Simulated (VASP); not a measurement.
# NiPt (P4/mmm) in VASP: a series of runs

NiPt is run at these levels: PBEsol; tasks: single point.

Program: VASP 6.6.1. These are calculated values, not measurements. Logs are shortened: lines on timing, memory, paths and dates and some standing lists are left out, and cuts for length are marked.

### 1 The cell of the first run

Symmetry: P4/mmm, No. 123, tetragonal system. Conventional cell: a = 2.680 Å, b = 2.680 Å, c = 3.504 Å, α = 90.00°, β = 90.00°, γ = 90.00°. Ni (site symmetry 4/mmm) has 8 Pt at 2.58 Å and 6 Ni at 2.68 to 3.50 Å within 3.6 Å. Pt (site symmetry 4/mmm) has 8 Ni at 2.58 Å and 6 Pt at 2.68 to 3.50 Å within 3.6 Å.

### 2 Single point, PBEsol, collinear spin, ferromagnetic start (strain along c alone, the other axes held: -2.0 %)

INCAR

```
SYSTEM = NiPt
ALGO = Normal ; EDIFF = 1E-6
ENCUT = 520 ; GGA = PS
ISIF = 2 ; ISMEAR = 0
ISPIN = 2 ; LASPH = .TRUE.
LCHARG = .FALSE. ; LMAXMIX = 4
LORBIT = 11 ; LREAL = .FALSE.
LWAVE = .FALSE. ; MAGMOM = 0.77 0.36
NBANDS = 21 ; NELM = 150
PREC = Accurate ; SIGMA = 0.1
```

KPOINTS

```
k-points
0
G
  16 16 12
  0 0 0
```

POSCAR

```
NiPt
1.0
    2.6801232850      0.0000000000      0.0000000000
    0.0000000000      2.6801232850      0.0000000000
    0.0000000000      0.0000000000      3.5037341696
Ni Pt
1 1
Direct
    0.5000000000      0.5000000000      0.5000000000
    0.0000000000      0.0000000000      0.0000000000
```

Potentials or basis: VASP PAW PBE potentials, release 64 (Ni, Pt).

Launch:

```
$ cat potpaw_PBE.64/Ni/POTCAR potpaw_PBE.64/Pt/POTCAR > POTCAR
$ mpirun -np 1 vasp_std > vasp.out
```

OUTCAR:

```text
SYSTEM = NiPt
   EDIFF = 1E-6
   ENCUT = 520
   GGA = PS
   ISIF = 2
   ISMEAR = 0
   ISPIN = 2
   LASPH = .TRUE.
   LORBIT = 11
   LREAL = .FALSE.
   NELM = 150
   PREC = Accurate

 ion  position               nearest neighbor table
   1  0.500  0.500  0.500-   2 2.58   2 2.58   2 2.58   2 2.58   2 2.58   2 2.58   2 2.58   2 2.58

   2  0.000  0.000  0.000-   1 2.58   1 2.58   1 2.58   1 2.58   1 2.58   1 2.58   1 2.58   1 2.58

  LATTYP: Found a simple tetragonal cell.
 ALAT       =     2.6801232850
 C/A-ratio  =     1.3073033577

  Lattice vectors:

 A1 = (   2.6801232850,   0.0000000000,   0.0000000000)
 A2 = (   0.0000000000,   2.6801232850,   0.0000000000)
 A3 = (   0.0000000000,   0.0000000000,   3.5037341696)

Analysis of symmetry for initial positions (statically):
=====================================================================
 Subroutine PRICEL returns:
 Original cell was already a primitive cell.

 Routine SETGRP: Setting up the symmetry group for a
 simple tetragonal supercell.

 Subroutine GETGRP returns: Found 16 space group operations
 (whereof 16 operations were pure point group operations)
 out of a pool of 16 trial point group operations.

The static configuration has the point symmetry D_4h.

Analysis of symmetry for dynamics (positions and initial velocities):
=====================================================================
 Subroutine PRICEL returns:
 Original cell was already a primitive cell.

 Routine SETGRP: Setting up the symmetry group for a
 simple tetragonal supercell.

 Subroutine GETGRP returns: Found 16 space group operations
 (whereof 16 operations were pure point group operations)
 out of a pool of 16 trial point group operations.

The dynamic configuration has the point symmetry D_4h.

Analysis of structural, dynamic, and magnetic symmetry:
=====================================================================
 Subroutine PRICEL returns:
 Original cell was already a primitive cell.

 Routine SETGRP: Setting up the symmetry group for a
 simple tetragonal supercell.

 Subroutine GETGRP returns: Found 16 space group operations
 (whereof 16 operations were pure point group operations)
 out of a pool of 16 trial point group operations.

The overall configuration has the point symmetry D_4h.

 Subroutine INISYM returns: Found 16 space group operations
 (whereof 16 operations are pure point group operations),
 and found     1 'primitive' translations

----------------------------------------------------------------------------------------

                                     Primitive cell

  volume of cell :      25.1675

  direct lattice vectors                    reciprocal lattice vectors
     2.680123285  0.000000000  0.000000000     0.373117164  0.000000000  0.000000000
     0.000000000  2.680123285  0.000000000     0.000000000  0.373117164  0.000000000
     0.000000000  0.000000000  3.503734170     0.000000000  0.000000000  0.285409780

  length of vectors
     2.680123285  2.680123285  3.503734170     0.373117164  0.373117164  0.285409780

  position of ions in fractional coordinates (direct lattice)
     0.500000000  0.500000000  0.500000000
     0.000000000  0.000000000  0.000000000

  ion indices of the primitive-cell ions
   primitive index   ion index
                 1           1
                 2           2

----------------------------------------------------------------------------------------

 KPOINTS: k-points

Automatic generation of k-mesh.
 Grid dimensions read from file:
 generate k-points for:   16   16   12

 Generating k-lattice:

  Cartesian coordinates                     Fractional coordinates (reciprocal lattice)
     0.023319823  0.000000000  0.000000000     0.062500000  0.000000000  0.000000000
     0.000000000  0.023319823  0.000000000     0.000000000  0.062500000  0.000000000
     0.000000000  0.000000000  0.023784148     0.000000000  0.000000000  0.083333333

  Length of vectors
     0.023319823  0.023319823  0.023784148

  Shift w.r.t. Gamma in fractional coordinates (k-lattice)
     0.000000000  0.000000000  0.000000000

 Subroutine IBZKPT returns following result:
 ===========================================

 Found    315 irreducible k-points:

 Following reciprocal coordinates:
            Coordinates               Weight
  0.000000  0.000000  0.000000      1.000000
  0.062500  0.000000  0.000000      4.000000
  0.125000  0.000000  0.000000      4.000000
  0.187500  0.000000  0.000000      4.000000
  0.250000  0.000000  0.000000      4.000000
  0.312500  0.000000  0.000000      4.000000
[... 16 lines left out ...]
  0.437500  0.125000  0.000000      8.000000
  0.500000  0.125000  0.000000      4.000000
 [... further k-points ...]
   k-points           NKPTS =    315   k-points in BZ     NKDIM =    315   number of bands    NBANDS=     21
   number of dos      NEDOS =    301   number of ions     NIONS =      2
   total plane-waves  NPLWV =  11200
   dimension x,y,z NGX =    20 NGY =   20 NGZ =   28
   dimension x,y,z NGXF=    40 NGYF=   40 NGZF=   56
   ions per type =               1   1
   NGX,Y,Z   is equivalent  to a cutoff of  12.41, 12.41, 13.29 a.u.
   NGXF,Y,Z  is equivalent  to a cutoff of  24.81, 24.81, 26.57 a.u.
 SYSTEM =  NiPt
   PREC   = accura    normal or accurate (medium, high low for compatibility)
   ISTART =      0    job   : 0-new  1-cont  2-samecut
   ICHARG =      2    charge: 1-file 2-atom 10-const
   ISPIN  =      2    spin polarized calculation?
   LNONCOLLINEAR =      F non collinear calculations
   LSORBIT =      F    spin-orbit coupling
   LASPH  =      T    aspherical Exc in radial PAW
   ENCUT  =  520.0 eV  38.22 Ry    6.18 a.u.   4.98  4.98  6.51*2*pi/ulx,y,z
   NELM   =    150;   NELMIN=  2; NELMDL= -5     # of ELM steps
   EDIFF  = 0.1E-05   stopping-criterion for ELM
   LREAL  =      F    real-space projection
   EDIFFG = 0.1E-04   stopping-criterion for IOM
   NSW    =      0    number of steps for IOM
   IBRION =     -1    ionic relax: 0-MD 1-quasi-New 2-CG
   NFREE  =      0    steps in history (QN), initial steepest desc. (CG)
   ISIF   =      2    stress and relaxation
   ISYM   =      2    0-nonsym 1-usesym 2-fastsym
   POTIM  = 0.5000    time-step for ionic-motion
   TEBEG  =    0.0;   TEEND  =   0.0 temperature during run
   PSTRESS=    0.0 pullay stress
   NELECT =      20.0000    total number of electrons
   NUPDOWN=      -1.0000    fix difference up-down
   EMIN   =  10.00;   EMAX   =-10.00  energy-range for DOS
   EFERMI =   0.00;   METHOD = LEGACY
   ISMEAR =     0;   SIGMA  =   0.10  broadening in eV -4-tet -1-fermi 0-gaus
   EFERMI_NEDOS =   21; number of points for ismear=-14 and -15
   IALGO  =     38    algorithm
   IMIX   =      4    mixing-type and parameters
     AMIX     =   0.40;   BMIX     =  1.00
     AMIX_MAG =   1.60;   BMIX_MAG =  1.00
  volume/ion in A,a.u.               =      12.58        84.92
  Fermi-wavevector in a.u.,A,eV,Ry     =   1.516368  2.865520 31.284852  2.299372
  Thomas-Fermi vector in A             =   2.625767
   LORBIT       =     11    0 simple, 1 ext, 2 COOP (PROOUT), +10 PAW based schemes
   GGA     = PS    functional components
   LHFCALC =     F    Hartree Fock is set to
   AEXX    =    0.0000 exact exchange contribution
   IVDW    =     0    specifies the selected vdW correction
   LEPSILON=     F    determine dielectric tensor
   LRPA    =     F    only Hartree local field effects (RPA)
 spin polarized calculation
 Gauss-broadening in eV      SIGMA  =   0.10
  energy-cutoff  :      520.00
  volume of cell :       25.17
 maximum number of plane-waves:       695
 NGX is ok and might be reduce to    20
   NGX =  9   NGY =  9   NGZ = 13

 number of electron      19.9999987 magnetization       0.8894484

 Free energy of the ion-electron system (eV)
  ---------------------------------------------------
  ext. energy  EPLUGINS =         0.00000000
  ---------------------------------------------------
  free energy    TOTEN  =       -13.27723217 eV

  energy without entropy =      -13.26097747  energy(sigma->0) =      -13.26910482

 E-fermi :  10.8089     XC(G=0): -13.7217

 val. band max:       10.8081366036   @ k =   0.1250   0.1250   0.0000
 cond. band min:      10.8091244660   @ k =   0.3750   0.3750   0.0000
 fundamental gap:      0.0009878623
 Fermi energy:        10.8088799843

 spin component 1

 k-point     1 :       0.0000    0.0000    0.0000
  band No.  band energies     occupation
      1       0.7008      1.00000
      2       4.3606      1.00000
      3       4.4281      1.00000
      4       7.5705      1.00000
      5       7.5705      1.00000
      6       8.6126      1.00000
[... 13 lines left out ...]
     20      33.2134      0.00000
     21      35.5875      0.00000

 k-point     2 :       0.0625    0.0000    0.0000
  band No.  band energies     occupation
      1       0.8075      1.00000
      2       4.4192      1.00000
      3       4.5006      1.00000
      4       7.5200      1.00000
      5       7.6018      1.00000
      6       8.6350      1.00000
[... 13 lines left out ...]
     20      33.4099      0.00000
     21      35.3942      0.00000

 k-point     3 :       0.1250    0.0000    0.0000
  band No.  band energies     occupation
      1       1.1182      1.00000
      2       4.5480      1.00000
      3       4.7555      1.00000
      4       7.3693      1.00000
      5       7.6947      1.00000
      6       8.6907      1.00000
[... 13 lines left out ...]
     20      33.9844      0.00000
     21      34.8631      0.00000
[... 457 lines left out ...]
 k-point    23 :       0.4375    0.1250    0.0000
  band No.  band energies     occupation
      1       4.5116      1.00000
      2       5.8623      1.00000
      3       6.0201      1.00000
      4       6.0879      1.00000
      5       7.3132      1.00000
      6       7.8771      1.00000
[... 13 lines left out ...]
     20      35.1642      0.00000
     21      36.5668      0.00000

 k-point    24 :       0.5000    0.1250    0.0000
  band No.  band energies     occupation
      1       4.7683      1.00000
      2       5.7969      1.00000
      3       5.8877      1.00000
      4       6.1836      1.00000
      5       7.2823      1.00000
      6       7.8440      1.00000
[... 13 lines left out ...]
     20      35.6437      0.00000
     21      36.5128      0.00000

 [... further k-points ...]

 spin component 2

 k-point     1 :       0.0000    0.0000    0.0000
  band No.  band energies     occupation
      1       0.7320      1.00000
      2       4.5392      1.00000
      3       4.5776      1.00000
      4       8.0014      1.00000
      5       8.0014      1.00000
      6       9.0510      1.00000
[... 13 lines left out ...]
     20      33.2272      0.00000
     21      35.6203      0.00000

 k-point     2 :       0.0625    0.0000    0.0000
  band No.  band energies     occupation
      1       0.8386      1.00000
      2       4.5931      1.00000
      3       4.6556      1.00000
      4       7.9368      1.00000
      5       8.0336      1.00000
      6       9.0733      1.00000
[... 13 lines left out ...]
     20      33.4245      0.00000
     21      35.4341      0.00000

 k-point     3 :       0.1250    0.0000    0.0000
  band No.  band energies     occupation
      1       1.1494      1.00000
      2       4.7150      1.00000
      3       4.9193      1.00000
      4       7.7453      1.00000
      5       8.1291      1.00000
      6       9.1280      1.00000
[... 13 lines left out ...]
     20      34.0013      0.00000
     21      34.9179      0.00000
[... 457 lines left out ...]
 k-point    23 :       0.4375    0.1250    0.0000
  band No.  band energies     occupation
      1       4.5872      1.00000
      2       6.0788      1.00000
      3       6.1565      1.00000
      4       6.2597      1.00000
      5       7.7590      1.00000
      6       8.1640      1.00000
[... 13 lines left out ...]
     20      35.2494      0.00000
     21      36.5881      0.00000

 k-point    24 :       0.5000    0.1250    0.0000
  band No.  band energies     occupation
      1       4.8545      1.00000
      2       6.0094      1.00000
      3       6.0147      1.00000
      4       6.3556      1.00000
      5       7.7365      1.00000
      6       8.1344      1.00000
[... 13 lines left out ...]
     20      35.7508      0.00000
     21      36.5249      0.00000

 [... further k-points ...]
[... 5 lines left out ...]
  --------------------------------------------------------------------------------------
  -------------------------------------------------------------------------------------
  Total        0.5969826      0.5969826      0.9279860      0.0000000      0.0000000      0.0000000
  in kB       38.0041969     38.0041969     59.0760343      0.0000000      0.0000000      0.0000000
  external PRESSURE =      45.0281427 kB  Pullay stress =       0.0000000 kB

 VOLUME and BASIS-vectors are now :
 -----------------------------------------------------------------------------
  energy-cutoff  :      520.00
  volume of cell :       25.17
      direct lattice vectors                 reciprocal lattice vectors
     2.680123285  0.000000000  0.000000000     0.373117164  0.000000000  0.000000000
     0.000000000  2.680123285  0.000000000     0.000000000  0.373117164  0.000000000
     0.000000000  0.000000000  3.503734170     0.000000000  0.000000000  0.285409780

 POSITION                                       TOTAL-FORCE (eV/Angst)
 -----------------------------------------------------------------------------------
      1.34006      1.34006      1.75187         0.000000      0.000000      0.000000
      0.00000      0.00000      0.00000         0.000000      0.000000      0.000000
 -----------------------------------------------------------------------------------
    total drift:                               -0.000000      0.000000      0.000000

  FREE ENERGIE OF THE ION-ELECTRON SYSTEM (eV)
  ---------------------------------------------------
  free  energy   TOTEN  =       -13.2772321744 eV

  energy  without entropy=      -13.2609774664  energy(sigma->0) =      -13.26910482

 total charge

# of ion       s       p       d       tot
------------------------------------------
    1        0.458   0.509   8.344   9.312
    2        0.717   0.691   8.066   9.473
--------------------------------------------------
tot          1.175   1.200  16.410  18.786

 magnetization (x)

# of ion       s       p       d       tot
------------------------------------------
    1       -0.003  -0.007   0.605   0.596
    2       -0.004  -0.018   0.318   0.296
--------------------------------------------------
tot         -0.007  -0.025   0.924   0.891
```

Wall time 2 min (1 thread of AMD EPYC 9R45 (Zen 5), shared host); peak memory 0.32 GiB.

What came out:

```
Free energy                                           : -13.2772 eV
Pressure                                              : 4.5 GPa
Net moment                                            : 0.89 μB per cell
Site moments                                          : Ni +0.60; Pt +0.30 μB
Valence electrons inside the program's atomic spheres : Ni 9.31; Pt 9.47
```

Levels at points of the mesh, in eV from the Fermi level:
Spin up:
```tsv
k point	band 8	band 9	band 10	band 11	band 12	band 13
(0.00, 0.00, 0.00)	-1.03	-0.15	0.01	0.01	3.17	11.58
(0.50, 0.00, 0.00)	-1.83	-1.66	-1.53	0.38	2.38	11.32
(0.50, 0.50, 0.00)	0.03	0.03	0.80	1.48	1.48	8.18
(0.00, 0.00, 0.50)	-1.84	-1.84	-1.66	-1.21	-0.73	15.94
(0.50, 0.00, 0.50)	-0.52	-0.44	-0.35	-0.08	0.03	5.38
(0.50, 0.50, 0.50)	-1.37	-0.62	0.81	7.35	7.35	7.41
```
Spin down:
```csv
k point,band 7,band 8,band 9,band 10,band 11,band 12,band 13,band 14
"(0.00, 0.00, 0.00)",-1.28,-0.62,0.28,0.60,0.60,3.20,11.74,11.83
"(0.50, 0.00, 0.00)",-2.15,-1.29,-1.20,-0.89,0.81,2.56,11.43,12.00
"(0.50, 0.50, 0.00)",0.38,0.69,0.69,1.04,1.50,1.50,8.40,10.44
"(0.00, 0.00, 0.50)",-1.99,-1.26,-1.09,-1.09,-0.54,-0.52,16.04,16.65
"(0.50, 0.00, 0.50)",-0.52,-0.42,-0.16,0.29,0.34,0.54,5.69,7.66
"(0.50, 0.50, 0.50)",-1.19,-0.94,-0.08,1.05,7.56,7.56,7.56,8.94
```

Caveat: the cell differs from its parent crystal (strain along c alone, the other axes held: -2.0 %); the cell stands under pressure; the PAW data sets were made with another functional, which shifts forces and pressure a little; spin-orbit coupling is left out, which moves the levels of the heavy elements.

### 3 Single point, PBEsol, collinear spin, ferromagnetic start (strain along c alone, the other axes held: -1.0 %)

INCAR

```
SYSTEM = NiPt
PREC = Accurate ; ENCUT = 520
EDIFF = 1E-6 ; ISMEAR = 0
SIGMA = 0.1 ; LREAL = .False.
LASPH = .True. ; NELM = 150
ALGO = Normal ; ISIF = 2
LWAVE = .False. ; LCHARG = .False.
ISPIN = 2 ; MAGMOM = 0.77 0.36
LORBIT = 11 ; LMAXMIX = 4
GGA = PS ; NBANDS = 21
```

KPOINTS

```
regular mesh
0
Gamma
  16 16 12
  0 0 0
```

POSCAR: that of step 2 with these lines changed.

```diff
@@ -4,3 +4,3 @@
     0.0000000000      2.6801232850      0.0000000000
-    0.0000000000      0.0000000000      3.5037341696
+    0.0000000000      0.0000000000      3.5394865591
 Ni Pt
```

Potentials or basis: VASP PAW PBE potentials, release 64 (Ni, Pt).

Launch:

```
$ cat potpaw_PBE.64/Ni/POTCAR potpaw_PBE.64/Pt/POTCAR > POTCAR
$ mpirun -np 1 vasp_std > vasp.out
```

It took 1.9 min on 1 thread of AMD EPYC 9R45 (Zen 5), shared host; peak memory 0.33 GiB.

It converged, with:

```
Free energy                                           : -13.2845 eV
Pressure                                              : 2.2 GPa
Net moment                                            : 0.95 μB per cell
Site moments                                          : Ni +0.64; Pt +0.31 μB
Valence electrons inside the program's atomic spheres : Ni 9.29; Pt 9.45
```

Stress tensor (GPa, compression positive):
```
1.83 0.00 0.00
0.00 1.83 0.00
0.00 0.00 2.90
```

Levels at points of the mesh, in eV from the Fermi level:
Spin up:
| k point | band 8 | band 9 | band 10 | band 11 | band 12 | band 13 | band 14 | band 15 |
| --- | --- | --- | --- | --- | --- | --- | --- | --- |
| (0.00, 0.00, 0.00) | -1.08 | -0.16 | -0.02 | -0.02 | 3.00 | 11.23 | 11.85 | 11.85 |
| (0.50, 0.00, 0.00) | -1.83 | -1.67 | -1.50 | 0.37 | 2.41 | 11.14 | 11.58 | 14.32 |
| (0.50, 0.50, 0.00) | -0.03 | -0.03 | 0.84 | 1.55 | 1.55 | 8.18 | 10.19 | 11.43 |
| (0.00, 0.00, 0.50) | -1.84 | -1.84 | -1.71 | -1.22 | -0.69 | 15.95 | 16.51 | 16.93 |
| (0.50, 0.00, 0.50) | -0.50 | -0.41 | -0.40 | -0.09 | -0.01 | 5.32 | 7.31 | 16.84 |
| (0.50, 0.50, 0.50) | -1.39 | -0.65 | 0.84 | 7.30 | 7.30 | 7.39 | 8.70 | 9.35 |
Spin down:
```csv
k point,band 7,band 8,band 9,band 10,band 11,band 12,band 13,band 14
"(0.00, 0.00, 0.00)",-1.20,-0.63,0.28,0.60,0.60,3.03,11.41,11.91
"(0.50, 0.00, 0.00)",-2.12,-1.24,-1.16,-0.85,0.84,2.60,11.26,11.80
"(0.50, 0.50, 0.00)",0.40,0.67,0.67,1.08,1.57,1.57,8.41,10.39
"(0.00, 0.00, 0.50)",-1.92,-1.27,-1.04,-1.04,-0.51,-0.47,16.06,16.56
"(0.50, 0.00, 0.50)",-0.50,-0.40,-0.13,0.27,0.37,0.52,5.64,7.53
"(0.50, 0.50, 0.50)",-1.20,-0.93,-0.05,1.09,7.51,7.51,7.56,8.93
```

Caveat: the cell differs from its parent crystal (strain along c alone, the other axes held: -1.0 %); the PAW data sets were made with another functional, which shifts forces and pressure a little; spin-orbit coupling is left out, which moves the levels of the heavy elements.

(Part 1 of 2 ends here.)
